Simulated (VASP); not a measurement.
# ZnWO4: cell size against the level of theory

Aim: relax ZnWO4 at several levels and hold each cell against experiment. The levels: LDA, PBEsol, r2SCAN, r2SCAN + rVV10, r2SCAN + D4 and optB86b-vdW. The start is a cell from a database of measured crystal structures.

Program: VASP 6.6.1. Level of theory: LDA; plane waves and PAW (Zn, W, O), in the first sound run; inputs show where later runs differ. Results are calculated unless marked as measured.

## Step 1: Starting point

Before any relaxation, the start is as follows. The structure is monoclinic, space group P2/c (No. 13). The conventional cell has a = 4.699 Å, b = 5.729 Å, c = 4.937 Å, α = 90.00°, β = 90.61°, γ = 90.00°. Nearest to Zn lie 6 O at 2.03 to 2.23 Å. Nearest to W lie 6 O at 1.80 to 2.14 Å. Nearest to O lie 2 W at 1.92 to 2.14 Å and 1 Zn at 2.03 Å. Nearest to O lie 1 W at 1.80 Å and 2 Zn at 2.09 to 2.23 Å. Farther neighbours and most contacts between anions are not listed.

Coordinates:

```xyz
12
Lattice="4.6986 0.0000 0.0000 0.0000 5.7293 0.0000 -0.0530 0.0000 4.9364" Properties=species:S:1:pos:R:3 pbc="T T T"
Zn    2.3361    3.9188    1.2341
Zn    2.3096    1.8105    3.7023
W    -0.0132    1.0461    1.2341
W    -0.0397    4.6832    3.7023
O     0.9695    0.6021    4.6220
O     3.6496    0.6021    2.7827
O     3.6761    5.1272    0.3144
O     0.9960    5.1272    2.1538
O     1.1840    2.1640    1.9726
O     3.4881    2.1640    0.4956
O     3.4616    3.5653    2.9638
O     1.1575    3.5653    4.4408
```

## Step 2: Relaxation with LDA

The start need not lie at this functional's minimum. ISIF = 3 frees volume, shape and positions, and EDIFFG sets the threshold on forces and stress at which the search stops. LDA, the lowest rung, knows the local density alone.

File INCAR:

```
SYSTEM = ZnWO4
PREC = Accurate
ENCUT = 560
EDIFF = 1E-06
NELM = 100
ISMEAR = -1
SIGMA = 0.05
LREAL = .FALSE.
ALGO = Normal
GGA = CA
NBANDS = 54
LASPH = .TRUE.
LORBIT = 11
LWAVE = .FALSE.
LCHARG = .FALSE.
KPAR = 8
IBRION = 2
NSW = 60
ISIF = 3
EDIFFG = -0.01
```

File POSCAR:

```
ZnWO4
1.0
    4.6986000000      0.0000000000      0.0000000000
    0.0000000000      5.7293000000      0.0000000000
   -0.0529884090      0.0000000000      4.9364156144
Zn W O
2 2 8
Direct
    0.5000000000      0.6840000000      0.2500000000
    0.5000000000      0.3160000000      0.7500000000
    0.0000000000      0.1825800000      0.2500000000
    0.0000000000      0.8174200000      0.7500000000
    0.2169000000      0.1051000000      0.9363000000
    0.7831000000      0.1051000000      0.5637000000
    0.7831000000      0.8949000000      0.0637000000
    0.2169000000      0.8949000000      0.4363000000
    0.2565000000      0.3777000000      0.3996000000
    0.7435000000      0.3777000000      0.1004000000
    0.7435000000      0.6223000000      0.6004000000
    0.2565000000      0.6223000000      0.8996000000
```

File KPOINTS:

```
Automatic mesh
0
Gamma
4 4 4
0 0 0
```

The projector-augmented-wave data sets are Zn, W and O (PBE family, release 64).

Started as:

```sh
mpirun -np 8 vasp_std
```

Output:

```text
[banner, memory and clock lines left out]
running    8 mpi-ranks, on    1 nodes
 distrk:  each k-point on    1 cores,    8 groups
 distr:  one band on    1 cores,    1 groups

 POSCAR found type information on POSCAR ZnW O
 POSCAR found :  3 types and      12 ions
|                                                                             |
|           W    W    AA    RRRRR   N    N  II  N    N   GGGG   !!!           |
|           W    W   A  A   R    R  NN   N  II  NN   N  G    G  !!!           |
|           W    W  A    A  R    R  N N  N  II  N N  N  G       !!!           |
|           W WW W  AAAAAA  RRRRR   N  N N  II  N  N N  G  GGG   !            |
|           WW  WW  A    A  R   R   N   NN  II  N   NN  G    G                |
|           W    W  A    A  R    R  N    N  II  N    N   GGGG   !!!           |
|                                                                             |
|     For optimal performance we recommend to set                             |
|       NCORE = 2 up to number-of-cores-per-socket                            |
|     NCORE specifies how many cores store one orbital (NPAR=cpu/NCORE).      |
|     This setting can greatly improve the performance of VASP for DFT.       |
|     The default, NCORE=1 might be grossly inefficient on modern             |
|     multi-core architectures or massively parallel machines. Do your        |
|     Unfortunately you need to use the default for GW and RPA                |
|     calculations (for HF NCORE is supported but not extensively tested      |
|     yet).                                                                   |
|                                                                             |

|                                                                             |
|               ----> ADVICE to this user running VASP <----                  |
|                                                                             |
|     You enforced a specific xc type in the INCAR file but a different       |
|     [... a line on the potential file left out ...]
|     I HOPE YOU KNOW WHAT YOU ARE DOING!                                     |
|                                                                             |

 LDA part: xc-table for (Slater(with rela. corr.)+CA(PZ))
 , standard interpolation
 POSCAR, INCAR and KPOINTS ok, starting setup
 FFT: planning ... GRIDC
 FFT: planning ... GRID_SOFT
 FFT: planning ... GRID
 WAVECAR not read
 entering main loop
       N       E                     dE             d eps       ncg     rms          rms(c)
DAV:   1     0.983054200697E+03    0.98305E+03   -0.42059E+04  3240   0.194E+03
DAV:   2     0.468536323998E+02   -0.93620E+03   -0.87963E+03  3392   0.518E+02
DAV:   3    -0.112386851768E+03   -0.15924E+03   -0.15520E+03  3538   0.205E+02
DAV:   4    -0.120542601589E+03   -0.81557E+01   -0.80735E+01  3888   0.507E+01
DAV:   5    -0.120685522042E+03   -0.14292E+00   -0.14255E+00  3872   0.685E+00    0.774E+01
DAV:   6    -0.102642685961E+03    0.18043E+02   -0.76787E+01  4876   0.733E+01    0.213E+01
DAV:   7    -0.102074224087E+03    0.56846E+00   -0.15009E+01  4162   0.239E+01    0.268E+01
DAV:   8    -0.101456268697E+03    0.61796E+00   -0.17262E+00  4098   0.165E+01    0.119E+00
DAV:   9    -0.101441362062E+03    0.14907E-01   -0.32698E-01  4572   0.108E+01    0.530E-01
DAV:  10    -0.101444538820E+03   -0.31768E-02   -0.52899E-02  3772   0.131E+00    0.269E-01
DAV:  11    -0.101444622035E+03   -0.83214E-04   -0.46980E-03  4122   0.463E-01    0.193E-01
DAV:  12    -0.101444558063E+03    0.63972E-04   -0.93567E-04  4744   0.493E-01    0.932E-02
DAV:  13    -0.101444545688E+03    0.12375E-04   -0.30323E-04  4622   0.314E-01    0.222E-02
DAV:  14    -0.101444536702E+03    0.89854E-05   -0.54284E-05  4616   0.923E-02    0.293E-02
DAV:  15    -0.101444537229E+03   -0.52717E-06   -0.63174E-06  3474   0.189E-02
   1 F= -.10144454E+03 E0= -.10144454E+03  d E =-.101445E+03
 curvature:   0.00 expect dE= 0.000E+00 dE for cont linesearch  0.000E+00
 trial: gam= 0.00000 g(F)=  0.289E-01 g(S)=  0.315E+00 ort = 0.000E+00 (trialstep = 0.100E+01)
 search vector abs. value=  0.344E+00
 bond charge predicted
       N       E                     dE             d eps       ncg     rms          rms(c)
DAV:   1    -0.103870581815E+03   -0.24260E+01   -0.53559E+01  4222   0.786E+01    0.126E+01
DAV:   2    -0.101855890782E+03    0.20147E+01   -0.11718E+01  4528   0.537E+01    0.116E+01
DAV:   3    -0.101547581484E+03    0.30831E+00   -0.62099E-01  4498   0.964E+00    0.373E+00
DAV:   4    -0.101450009112E+03    0.97572E-01   -0.21811E-01  3864   0.243E+00    0.912E-01
DAV:   5    -0.101437026889E+03    0.12982E-01   -0.18764E-02  4686   0.228E+00    0.582E-01
DAV:   6    -0.101434448075E+03    0.25788E-02   -0.59933E-03  5402   0.124E+00    0.117E-01
DAV:   7    -0.101434652867E+03   -0.20479E-03   -0.29255E-03  3590   0.354E-01    0.531E-02
DAV:   8    -0.101434657143E+03   -0.42758E-05   -0.86973E-05  4402   0.785E-02    0.194E-02
DAV:   9    -0.101434657334E+03   -0.19131E-06   -0.11225E-05  4136   0.573E-02    0.111E-02
DAV:  10    -0.101434658012E+03   -0.67765E-06   -0.60501E-06  3504   0.381E-02
   2 F= -.10143466E+03 E0= -.10143466E+03  d E =0.987922E-02
[... from here on, the cycles between the ionic steps are left out ...]
   3 F= -.10153089E+03 E0= -.10153089E+03  d E =-.863569E-01
   4 F= -.10156115E+03 E0= -.10156115E+03  d E =-.302587E-01
   5 F= -.10157055E+03 E0= -.10157055E+03  d E =-.396596E-01
   6 F= -.10156253E+03 E0= -.10156253E+03  d E =0.802420E-02
   7 F= -.10157522E+03 E0= -.10157522E+03  d E =-.467105E-02
   8 F= -.10157907E+03 E0= -.10157907E+03  d E =-.384441E-02
   9 F= -.10158041E+03 E0= -.10158041E+03  d E =-.518166E-02
  10 F= -.10158158E+03 E0= -.10158158E+03  d E =-.117785E-02
  11 F= -.10158185E+03 E0= -.10158185E+03  d E =-.143902E-02
  12 F= -.10158248E+03 E0= -.10158248E+03  d E =-.633868E-03
  13 F= -.10158272E+03 E0= -.10158272E+03  d E =-.878020E-03
  14 F= -.10158274E+03 E0= -.10158274E+03  d E =-.891912E-03
  15 F= -.10158290E+03 E0= -.10158290E+03  d E =-.160921E-03
  16 F= -.10158292E+03 E0= -.10158292E+03  d E =-.180309E-03
  17 F= -.10158300E+03 E0= -.10158300E+03  d E =-.857597E-04
  18 F= -.10158303E+03 E0= -.10158303E+03  d E =-.116965E-03
  19 F= -.10158309E+03 E0= -.10158309E+03  d E =-.598129E-04
  20 F= -.10158310E+03 E0= -.10158310E+03  d E =-.658523E-04
  21 F= -.10158316E+03 E0= -.10158316E+03  d E =-.591583E-04
  22 F= -.10158317E+03 E0= -.10158317E+03  d E =-.706596E-04
  23 F= -.10158317E+03 E0= -.10158317E+03  d E =-.710055E-04
  24 F= -.10158321E+03 E0= -.10158321E+03  d E =-.372951E-04
  25 F= -.10158321E+03 E0= -.10158321E+03  d E =-.418292E-04
  26 F= -.10158321E+03 E0= -.10158321E+03  d E =-.382034E-04
  27 F= -.10158321E+03 E0= -.10158321E+03  d E =-.424941E-04
  28 F= -.10158322E+03 E0= -.10158322E+03  d E =-.268666E-05
 trial-energy change:   -0.000003  1 .order   -0.000001   -0.000036    0.000033
 step:   0.2612(harm=  0.2612)  dis= 0.00036  next Energy=  -101.583224 (dE=-0.943E-05)
 bond charge predicted
       N       E                     dE             d eps       ncg     rms          rms(c)
DAV:   1    -0.101583224519E+03   -0.69109E-05   -0.16925E-03  3240   0.203E-01    0.161E-02
DAV:   2    -0.101583225126E+03   -0.60768E-06   -0.47165E-05  4632   0.675E-02    0.225E-02
DAV:   3    -0.101583224488E+03    0.63800E-06   -0.30167E-06  2916   0.129E-02
  29 F= -.10158322E+03 E0= -.10158322E+03  d E =-.104101E-04
 curvature:  -0.30 expect dE=-0.660E-05 dE for cont linesearch -0.896E-07
 trial: gam= 0.23802 g(F)=  0.592E-05 g(S)=  0.162E-04 ort =-0.704E-05 (trialstep = 0.454E+00)
 search vector abs. value=  0.281E-04
 reached required accuracy - stopping structural energy minimisation
```

Wall time 6.7 min (8 MPI ranks of Intel Xeon Platinum 8488C (Sapphire Rapids), shared host); peak memory 3.2 GiB.

Lines that name or quote the potential files are left out of all logs, and their timing lines are given in words.

From OUTCAR (step 2):

```text
ion  position               nearest neighbor table
   1  0.500  0.684  0.250-   7 2.03   8 2.03  11 2.09  12 2.09   9 2.23  10 2.23
   2  0.500  0.316  0.750-   5 2.03   6 2.03   9 2.09  10 2.09  11 2.23  12 2.23
   3  0.000  0.183  0.250-   9 1.80  10 1.80   5 1.92   6 1.92   7 2.14   8 2.14   4 3.24   4 3.24

  LATTYP: Found a simple monoclinic cell.
 ALAT       =     4.6986000000
 B/A-ratio  =     1.2193632146
 C/A-ratio  =     1.0506746690
 COS(beta)  =    -0.0107335688

 Subroutine GETGRP returns: Found  4 space group operations
 (whereof  2 operations were pure point group operations)

The static configuration has the point symmetry S_2 .
 The point group associated with its full space group is C_2h.

 Found     30 irreducible k-points:

   k-points           NKPTS =     30   k-points in BZ     NKDIM =     30   number of bands    NBANDS=     54

   dimension x,y,z NGX =    36 NGY =   48 NGZ =   40
   dimension x,y,z NGXF=    72 NGYF=   96 NGZF=   80

   ENCUT  =  560.0 eV  41.16 Ry    6.42 a.u.   9.07 11.05  9.53*2*pi/ulx,y,z

   NELECT =      84.0000    total number of electrons

 k-points in reciprocal lattice and weights: Automatic mesh
   0.00000000  0.00000000  0.00000000       0.016
   0.25000000  0.00000000  0.00000000       0.031
   0.50000000  0.00000000  0.00000000       0.016
   0.00000000  0.25000000  0.00000000       0.031
   0.25000000  0.25000000  0.00000000       0.062
   0.50000000  0.25000000  0.00000000       0.031
   0.00000000  0.50000000  0.00000000       0.016
   0.25000000  0.50000000  0.00000000       0.031
   0.50000000  0.50000000  0.00000000       0.016
[...]
0.25000000  0.50000000  0.50000000       0.031
   0.50000000  0.50000000  0.50000000       0.016

 average (electrostatic) potential at core
       1 -33.8724       2 -33.8724       3 -43.6018       4 -43.6018       5 -71.5827
       6 -71.5827       7 -71.5827       8 -71.5827       9 -71.8123      10 -71.8123
      11 -71.8123      12 -71.8123

 E-fermi :   3.1790

 k-point     1 :       0.0000    0.0000    0.0000
  band No.  band energies     occupation
    ...
     38       1.0611      2.00000
     39       1.1676      2.00000
     40       1.6053      2.00000
     41       1.6213      2.00000
     42       1.7081      2.00000
     43       5.1271      0.00000
     44       5.5748      0.00000
     45       5.6376      0.00000
     46       5.6420      0.00000
     47       6.4071      0.00000
    ...

 k-point     2 :       0.2500    0.0000    0.0000
  band No.  band energies     occupation
    ...
     38       1.0680      2.00000
     39       1.2837      2.00000
     40       1.3503      2.00000
     41       1.7093      2.00000
     42       1.7360      2.00000
     43       5.2404      0.00000
     44       5.4527      0.00000
     45       5.5069      0.00000
     46       5.6900      0.00000
     47       6.4060      0.00000
    ...

 k-point     3 :       0.5000    0.0000    0.0000
  band No.  band energies     occupation
    ...
     38       1.2683      2.00000
     39       1.4408      2.00000
     40       1.7398      2.00000
     41       1.7735      2.00000
     42       1.7782      2.00000
     43       5.3423      0.00000
     44       5.3708      0.00000
     45       5.3903      0.00000
     46       5.8810      0.00000
     47       5.9967      0.00000
    ...

  Total        0.0342801     -0.0266082      0.0004930      0.0000000      0.0000000     -0.0327502
  in kB        0.4307583     -0.3343540      0.0061951      0.0000000      0.0000000     -0.4115334
  external PRESSURE =       0.0341998 kB  Pullay stress =       0.0000000 kB

  energy-cutoff  :      560.00
  volume of cell :      127.50
      direct lattice vectors                 reciprocal lattice vectors
     4.615940236  0.000000000  0.010366905     0.216636494  0.000000000  0.001822315
     0.000000000  5.652062217  0.000000000     0.000000000  0.176926573  0.000000000
    -0.041108918  0.000000000  4.887021862    -0.000459554  0.000000000  0.204619733

 POSITION                                       TOTAL-FORCE (eV/Angst)
 -----------------------------------------------------------------------------------
      2.29769      3.81500      1.22694         0.000000      0.002511      0.000000
      2.27714      1.83706      3.67045         0.000000     -0.002511      0.000000
     -0.01028      1.02424      1.22176         0.000000      0.000867      0.000000
     -0.03083      4.62783      3.66527         0.000000     -0.000867      0.000000
      0.97325      0.59795      4.55537        -0.000025     -0.001896     -0.004034
      3.58103      0.59795      2.78553         0.000025     -0.001896      0.004034
      3.60158      5.05411      0.34202         0.000025      0.001896      0.004034
      0.99381      5.05411      2.11186        -0.000025      0.001896     -0.004034
      1.18227      2.14196      1.97552         0.000465     -0.002503     -0.000901
      3.41311      2.14196      0.47836        -0.000465     -0.002503      0.000901
      3.39256      3.51010      2.92187        -0.000465      0.002503      0.000901
      1.16172      3.51010      4.41903         0.000465      0.002503     -0.000901
 -----------------------------------------------------------------------------------
    total drift:                                0.000000      0.000000      0.000000

  FREE ENERGIE OF THE ION-ELECTRON SYSTEM (eV)
  ---------------------------------------------------
  free  energy   TOTEN  =      -101.5832244884 eV

  energy  without entropy=     -101.5832244883  energy(sigma->0) =     -101.58322449

 reached required accuracy - stopping structural energy minimisation

 total charge
# of ion       s       p       d       tot
------------------------------------------
    1        0.404   0.445   9.923  10.772
    2        0.404   0.445   9.923  10.772
    3        0.726   1.078   4.316   6.120
    4        0.726   1.078   4.316   6.120
    5        1.549   3.489   0.000   5.037
    6        1.549   3.489   0.000   5.037
    7        1.549   3.489   0.000   5.037
    8        1.549   3.489   0.000   5.037
    9        1.559   3.455   0.000   5.013
   10        1.559   3.455   0.000   5.013
   11        1.559   3.455   0.000   5.013
   12        1.559   3.455   0.000   5.013
--------------------------------------------------
tot         14.690  30.819  28.479  73.988

[... 3 further parts left out ...]
```

The gap is read on the k-mesh alone, so it is an upper bound where the band edges lie off the mesh. The PAW data sets were made with PBE, though LDA sets exist; this is a small mismatch. The data set W keeps the semicore shell frozen, which is cheaper and a little less accurate. The run keeps the 4 symmetry operations of its start, so it cannot find a distortion of lower symmetry.

The steps of the relaxation (22 of 29):

```csv
step,energy less that of the first step (eV),largest force (eV/Å),pressure (GPa),volume (Å³)
1,0.0000,0.3001,-6.16,132.89
2,0.0099,1.0547,8.99,124.86
4,-0.1166,0.6087,-0.39,127.11
5,-0.1260,0.4119,-0.01,127.69
6,-0.1180,0.7485,0.32,127.36
8,-0.1345,0.1101,-0.03,127.57
9,-0.1359,0.0679,-0.12,127.57
10,-0.1370,0.0700,0.28,127.43
12,-0.1379,0.0429,0.14,127.44
13,-0.1382,0.0361,-0.07,127.50
14,-0.1382,0.0448,-0.08,127.52
16,-0.1384,0.0181,-0.11,127.53
17,-0.1385,0.0168,0.02,127.49
18,-0.1385,0.0216,0.11,127.46
20,-0.1386,0.0234,0.01,127.49
21,-0.1386,0.0114,-0.06,127.51
22,-0.1386,0.0138,-0.06,127.52
24,-0.1387,0.0194,0.01,127.51
25,-0.1387,0.0193,0.03,127.50
26,-0.1387,0.0203,0.07,127.49
28,-0.1387,0.0168,-0.03,127.51
29,-0.1387,0.0045,0.00,127.50
```

```csv
cell as run,before,after,change
a (Å),4.699,4.616,-1.8 %
b (Å),5.729,5.652,-1.3 %
c (Å),4.937,4.887,-1.0 %
β (°),90.61,90.35,-0.3 %
volume (Å³/atom),11.07,10.63,-4.1 %
```

The atoms that moved most (Å, as changes of fractional coordinates times the final cell):

```csv
atom,dx,dy,dz,length
Zn1,0.000,-0.051,0.000,0.051
Zn2,0.000,0.051,0.000,0.051
O11,-0.015,-0.007,-0.020,0.026
O12,0.015,-0.007,0.020,0.026
O10,-0.015,0.007,-0.020,0.026
O9,0.015,0.007,0.020,0.026
O8,0.011,-0.004,-0.023,0.025
O7,-0.011,-0.004,0.023,0.025
```

Final coordinates:

```cif
data_structure
_symmetry_space_group_name_H-M 'P 1'
_symmetry_Int_Tables_number 1
_cell_length_a 4.6160
_cell_length_b 5.6521
_cell_length_c 4.8872
_cell_angle_alpha 90.000
_cell_angle_beta 90.353
_cell_angle_gamma 90.000
_cell_volume 127.50
loop_
_atom_site_label
_atom_site_type_symbol
_atom_site_fract_x
_atom_site_fract_y
_atom_site_fract_z
_atom_site_occupancy
Zn1 Zn 0.50000 0.67497 0.25000 1
Zn2 Zn 0.50000 0.32503 0.75000 1
W3 W 0.00000 0.18121 0.25000 1
W4 W 0.00000 0.81879 0.75000 1
O5 O 0.21914 0.10579 0.93167 1
O6 O 0.78086 0.10579 0.56833 1
O7 O 0.78086 0.89421 0.06833 1
O8 O 0.21914 0.89421 0.43167 1
O9 O 0.25972 0.37897 0.40369 1
O10 O 0.74028 0.37897 0.09631 1
O11 O 0.74028 0.62103 0.59631 1
O12 O 0.25972 0.62103 0.90369 1
```

A gap read on the k-mesh alone can miss the band edges.

This step gave:

```yaml
electrons: 84
bands: 54
irreducible_k_points: 30
symmetry_operations: 4
free_energy_toten: -101.5832 eV
fermi_energy: 3.179 eV
pressure: 0.003420 GPa
metallic: no
valence_top_at_k: 0, 0.25, 0.25
conduction_bottom_at_k: 0, 0.5, 0
least_direct_gap_at_k: 0, 0.5, 0
scf_cycles_over_all_ionic_steps: 181
gap_on_the_k_mesh: 2.687 eV
least_direct_gap_on_the_k_mesh: 2.710 eV
```

It ends with a largest force of 0.004 eV/Å and a pressure of 0.00 GPa. The volume lies -4.1 % from that of the database's start, which holds the thermal and zero-point expansion of its experiment. LDA is known to overbind. The conventional cell has a = 4.616, b = 5.652 and c = 4.887 Å.

[end of part 1 of 4]

[Lines on the potential files, build, host, timing and source positions are cut from VASP's logs without a mark.]

[Logs are printed without paths, hosts, clocks, repeated set-up lines and the standing remarks that a program may print on its own settings, such as how far it seeks lower states.]

[Hosts, paths, dates, database ids (printed as entryN), source tags and the programs' standing remarks are cut or masked in the printed files.]

[A measured line is paired with the nearest computed mode of its activity, which favours agreement.]

[In band tables of VASP the shares of atoms and orbitals are scaled to a sum of 1 inside the atoms' spheres.]
